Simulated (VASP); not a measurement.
# TiAu (Pm-3m) in VASP: further runs

The runs below take TiAu through electric field gradients, with PBEsol.

Everything below comes from runs of VASP 6.6.1. Logs are shortened: lines on timing, memory, paths and dates and some standing lists are left out, and cuts for length are marked.

## Step 1: The cell of the first run

It takes space group Pm-3m (No. 221, cubic). Conventional cell: a = 3.188 Å, b = 3.188 Å, c = 3.188 Å, α = 90.00°, β = 90.00°, γ = 90.00°. Ti (site symmetry m-3m) has 8 Au at 2.76 Å and 6 Ti at 3.19 Å within 3.6 Å. Within 3.6 Å of Au (site symmetry m-3m) lie 8 Ti at 2.76 Å and 6 Au at 3.19 Å.

## Step 2: Electric field gradients, PBEsol (16.19 Å³/atom)

INCAR reads:

```
PREC = Accurate ; ENCUT = 520
EDIFF = 1E-8 ; ISMEAR = -1
SIGMA = 0.08 ; LREAL = False
LASPH = True ; NELM = 100
ALGO = Normal ; ISIF = 2
LWAVE = False ; LCHARG = False
GGA = PS ; LEFG = True
NBANDS = 18
```

KPOINTS reads:

```
regular mesh
0
Gamma
  10 10 10
```

POSCAR reads:

```
TiAu
1.0
    3.1875731978      0.0000000000      0.0000000000
    0.0000000000      3.1875731978      0.0000000000
    0.0000000000      0.0000000000      3.1875731978
Ti Au
1 1
Direct
    0.5000000000      0.5000000000      0.5000000000
    0.0000000000      0.0000000000      0.0000000000
```

Potentials or basis: VASP PAW PBE potentials, release 64 (Ti_sv, Au).

Started as:

```console
cat potpaw_PBE.64/Ti_sv/POTCAR potpaw_PBE.64/Au/POTCAR > POTCAR
mpirun -np 1 vasp_std > vasp.out
```

OUTCAR:

```text
PREC = Accurate
   ENCUT = 520
   EDIFF = 1E-8
   ISMEAR = -1
   LREAL = False
   LASPH = True
   NELM = 100
   ISIF = 2
   GGA = PS

 ion  position               nearest neighbor table
   1  0.500  0.500  0.500-   2 2.76   2 2.76   2 2.76   2 2.76   2 2.76   2 2.76   2 2.76   2 2.76

   2  0.000  0.000  0.000-   1 2.76   1 2.76   1 2.76   1 2.76   1 2.76   1 2.76   1 2.76   1 2.76

  LATTYP: Found a simple cubic cell.
 ALAT       =     3.1875731978

  Lattice vectors:

 A1 = (   3.1875731978,   0.0000000000,   0.0000000000)
 A2 = (   0.0000000000,   3.1875731978,   0.0000000000)
 A3 = (   0.0000000000,   0.0000000000,   3.1875731978)

Analysis of symmetry for initial positions (statically):
=====================================================================
 Subroutine PRICEL returns:
 Original cell was already a primitive cell.

 Routine SETGRP: Setting up the symmetry group for a
 simple cubic supercell.

 Subroutine GETGRP returns: Found 48 space group operations
 (whereof 48 operations were pure point group operations)
 out of a pool of 48 trial point group operations.

The static configuration has the point symmetry O_h .

Analysis of symmetry for dynamics (positions and initial velocities):
=====================================================================
 Subroutine PRICEL returns:
 Original cell was already a primitive cell.

 Routine SETGRP: Setting up the symmetry group for a
 simple cubic supercell.

 Subroutine GETGRP returns: Found 48 space group operations
 (whereof 48 operations were pure point group operations)
 out of a pool of 48 trial point group operations.

The dynamic configuration has the point symmetry O_h .

 Subroutine INISYM returns: Found 48 space group operations
 (whereof 48 operations are pure point group operations),
 and found     1 'primitive' translations

----------------------------------------------------------------------------------------

                                     Primitive cell

  volume of cell :      32.3877

  direct lattice vectors                    reciprocal lattice vectors
     3.187573198  0.000000000  0.000000000     0.313718286  0.000000000  0.000000000
     0.000000000  3.187573198  0.000000000     0.000000000  0.313718286  0.000000000
     0.000000000  0.000000000  3.187573198     0.000000000  0.000000000  0.313718286

  length of vectors
     3.187573198  3.187573198  3.187573198     0.313718286  0.313718286  0.313718286

  position of ions in fractional coordinates (direct lattice)
     0.500000000  0.500000000  0.500000000
     0.000000000  0.000000000  0.000000000

  ion indices of the primitive-cell ions
   primitive index   ion index
                 1           1
                 2           2

----------------------------------------------------------------------------------------

 KPOINTS: regular mesh

Automatic generation of k-mesh.
 Grid dimensions read from file:
 generate k-points for:   10   10   10

 Generating k-lattice:

  Cartesian coordinates                     Fractional coordinates (reciprocal lattice)
     0.031371829  0.000000000  0.000000000     0.100000000  0.000000000  0.000000000
     0.000000000  0.031371829  0.000000000     0.000000000  0.100000000  0.000000000
     0.000000000  0.000000000  0.031371829     0.000000000  0.000000000  0.100000000

  Length of vectors
     0.031371829  0.031371829  0.031371829

  Shift w.r.t. Gamma in fractional coordinates (k-lattice)
     0.000000000  0.000000000  0.000000000

 Subroutine IBZKPT returns following result:
 ===========================================

 Found     56 irreducible k-points:

 Following reciprocal coordinates:
            Coordinates               Weight
  0.000000  0.000000  0.000000      1.000000
  0.100000  0.000000  0.000000      6.000000
  0.200000  0.000000  0.000000      6.000000
  0.300000  0.000000  0.000000      6.000000
  0.400000  0.000000  0.000000      6.000000
  0.500000  0.000000  0.000000      3.000000
[... 16 lines left out ...]
  0.200000  0.100000  0.100000     24.000000
  0.300000  0.100000  0.100000     24.000000
 [... further k-points ...]
   k-points           NKPTS =     56   k-points in BZ     NKDIM =     56   number of bands    NBANDS=     18
   number of dos      NEDOS =    301   number of ions     NIONS =      2
   total plane-waves  NPLWV =  13824
   dimension x,y,z NGX =    24 NGY =   24 NGZ =   24
   dimension x,y,z NGXF=    48 NGYF=   48 NGZF=   48
   ions per type =               1   1
   NGX,Y,Z   is equivalent  to a cutoff of  12.52, 12.52, 12.52 a.u.
   NGXF,Y,Z  is equivalent  to a cutoff of  25.03, 25.03, 25.03 a.u.
 SYSTEM =  unknown system
   PREC   = accura    normal or accurate (medium, high low for compatibility)
   ISTART =      0    job   : 0-new  1-cont  2-samecut
   ICHARG =      2    charge: 1-file 2-atom 10-const
   ISPIN  =      1    spin polarized calculation?
   LNONCOLLINEAR =      F non collinear calculations
   LSORBIT =      F    spin-orbit coupling
   LASPH  =      T    aspherical Exc in radial PAW
   ENCUT  =  520.0 eV  38.22 Ry    6.18 a.u.   5.93  5.93  5.93*2*pi/ulx,y,z
   NELM   =    100;   NELMIN=  2; NELMDL= -5     # of ELM steps
   EDIFF  = 0.1E-07   stopping-criterion for ELM
   LREAL  =      F    real-space projection
   EDIFFG = 0.1E-06   stopping-criterion for IOM
   NSW    =      0    number of steps for IOM
   IBRION =     -1    ionic relax: 0-MD 1-quasi-New 2-CG
   NFREE  =      0    steps in history (QN), initial steepest desc. (CG)
   ISIF   =      2    stress and relaxation
   ISYM   =      2    0-nonsym 1-usesym 2-fastsym
   POTIM  = 0.5000    time-step for ionic-motion
   TEBEG  =    0.0;   TEEND  =   0.0 temperature during run
   PSTRESS=    0.0 pullay stress
   NELECT =      23.0000    total number of electrons
   NUPDOWN=      -1.0000    fix difference up-down
   EMIN   =  10.00;   EMAX   =-10.00  energy-range for DOS
   EFERMI =   0.00;   METHOD = LEGACY
   ISMEAR =    -1;   SIGMA  =   0.08  broadening in eV -4-tet -1-fermi 0-gaus
   EFERMI_NEDOS =   21; number of points for ismear=-14 and -15
   IALGO  =     38    algorithm
   IMIX   =      4    mixing-type and parameters
     AMIX     =   0.40;   BMIX     =  1.00
     AMIX_MAG =   1.60;   BMIX_MAG =  1.00
  volume/ion in A,a.u.               =      16.19       109.28
  Fermi-wavevector in a.u.,A,eV,Ry     =   1.460575  2.760087 29.025038  2.133280
  Thomas-Fermi vector in A             =   2.577009
   LORBIT       =      0    0 simple, 1 ext, 2 COOP (PROOUT), +10 PAW based schemes
   GGA     = PS    functional components
   LHFCALC =     F    Hartree Fock is set to
   AEXX    =    0.0000 exact exchange contribution
   IVDW    =     0    specifies the selected vdW correction
   LEPSILON=     F    determine dielectric tensor
   LRPA    =     F    only Hartree local field effects (RPA)
 non-spin polarized calculation
  energy-cutoff  :      520.00
  volume of cell :       32.39
 maximum number of plane-waves:       912
 NGX is ok and might be reduce to    24
   NGX = 11   NGY = 11   NGZ = 11

 number of electron      22.9999999 magnetization

 Free energy of the ion-electron system (eV)
  ---------------------------------------------------
  ext. energy  EPLUGINS =         0.00000000
  ---------------------------------------------------
  free energy    TOTEN  =       -12.95995356 eV

  energy without entropy =      -12.89260994  energy(sigma->0) =      -12.92628175

 E-fermi :  10.0203     XC(G=0): -12.6001

 val. band max:       10.0108935891   @ k =   0.2000   0.2000   0.0000
 cond. band min:      10.0318478925   @ k =   0.5000   0.2000   0.2000
 fundamental gap:      0.0209543034
 Fermi energy:        10.0203346821

 k-point     1 :       0.0000    0.0000    0.0000
  band No.  band energies     occupation
      1     -47.1163      2.00000
      2     -23.3916      2.00000
      3     -23.3916      2.00000
      4     -23.3916      2.00000
      5       0.9238      2.00000
      6       3.3805      2.00000
[... 10 lines left out ...]
     17      16.9963      0.00000
     18      16.9963      0.00000

 k-point     2 :       0.1000    0.0000    0.0000
  band No.  band energies     occupation
      1     -47.1149      2.00000
      2     -23.4078      2.00000
      3     -23.3907      2.00000
      4     -23.3907      2.00000
      5       1.1087      2.00000
      6       3.4363      2.00000
[... 10 lines left out ...]
     17      17.5159      0.00000
     18      17.5159      0.00000
[... 442 lines left out ...]
 k-point    24 :       0.3000    0.1000    0.1000
  band No.  band energies     occupation
      1     -47.1039      2.00000
      2     -23.4978      2.00000
      3     -23.3992      2.00000
      4     -23.3990      2.00000
      5       2.6357      2.00000
      6       3.9463      2.00000
[... 10 lines left out ...]
     17      19.0361      0.00000
     18      19.7389      0.00000

 [... further k-points ...]
[... 5 lines left out ...]
  --------------------------------------------------------------------------------------
  -------------------------------------------------------------------------------------
  Total        0.9694442      0.9694442      0.9694442     -0.0000000     -0.0000000     -0.0000000
  in kB       47.9570994     47.9570994     47.9570994     -0.0000000     -0.0000000     -0.0000000
  external PRESSURE =      47.9570994 kB  Pullay stress =       0.0000000 kB

 VOLUME and BASIS-vectors are now :
 -----------------------------------------------------------------------------
  energy-cutoff  :      520.00
  volume of cell :       32.39
      direct lattice vectors                 reciprocal lattice vectors
     3.187573198  0.000000000  0.000000000     0.313718286  0.000000000  0.000000000
     0.000000000  3.187573198  0.000000000     0.000000000  0.313718286  0.000000000
     0.000000000  0.000000000  3.187573198     0.000000000  0.000000000  0.313718286

 POSITION                                       TOTAL-FORCE (eV/Angst)
 -----------------------------------------------------------------------------------
      1.59379      1.59379      1.59379         0.000000      0.000000      0.000000
      0.00000      0.00000      0.00000         0.000000      0.000000      0.000000
 -----------------------------------------------------------------------------------
    total drift:                                0.000000      0.000000     -0.000000

  FREE ENERGIE OF THE ION-ELECTRON SYSTEM (eV)
  ---------------------------------------------------
  free  energy   TOTEN  =       -12.9599535620 eV

  energy  without entropy=      -12.8926099448  energy(sigma->0) =      -12.92628175

 Electric field gradients (V/A^2)
---------------------------------------------------------------------
 ion       V_xx      V_yy      V_zz      V_xy      V_xz      V_yz
---------------------------------------------------------------------
   1       0.000     0.000     0.000     0.000     0.000     0.000
   2       0.000     0.000     0.000    -0.000     0.000     0.000
---------------------------------------------------------------------

 Electric field gradients after diagonalization (V/A^2)
 (convention: |V_zz| > |V_xx| > |V_yy|)
----------------------------------------------------------------------
 ion       V_xx      V_yy      V_zz     asymmetry (V_yy - V_xx)/ V_zz
----------------------------------------------------------------------
   1       0.000     0.000     0.000      -0.141
   2       0.000     0.000     0.000      -0.458
----------------------------------------------------------------------

           NMR quadrupolar parameters

 Cq : quadrupolar parameter    Cq=e*Q*V_zz/h
 eta: asymmetry parameters     (V_yy - V_xx)/ V_zz
 Q  : nuclear electric quadrupole moment in mb (millibarn)
----------------------------------------------------------------------
 ion       Cq(MHz)       eta       Q (mb)
----------------------------------------------------------------------
   1       0.000      -0.141       1.000
   2       0.000      -0.458       1.000
----------------------------------------------------------------------
```

Wall time 14 s (1 thread of Intel Xeon Platinum 8488C (Sapphire Rapids), shared host); peak memory 0.16 GiB.

Results:

```yaml
Free_energy: -12.9600 eV
Pressure: 4.8 GPa
Band_gap_on_the_k_mesh: zero (an odd number of electrons rules out a gap without spin polarisation)
Largest_electric_field_gradient_by_atom: zero within the noise of the run
```

Levels at points of the mesh, in eV from the Fermi level:
| k point | band 10 | band 11 | band 12 | band 13 | band 14 | band 15 |
| --- | --- | --- | --- | --- | --- | --- |
| (0.00, 0.00, 0.00) | -4.55 | 0.32 | 0.32 | 2.14 | 2.14 | 2.14 |
| (0.50, 0.00, 0.00) | -4.09 | -2.40 | -0.90 | 0.25 | 0.25 | 1.54 |
| (0.50, 0.50, 0.00) | -2.09 | -0.36 | -0.36 | 0.79 | 2.15 | 2.15 |
| (0.50, 0.50, 0.50) | -2.09 | -2.09 | -2.09 | 2.40 | 2.40 | 2.61 |

Caveat: the pressure is far from zero, so the cell isn’t at rest at this level; the potentials were made for another functional, which shifts forces and pressure; spin-orbit coupling is left out, which moves the levels of the heavy elements.

[end of part 1 of 3]
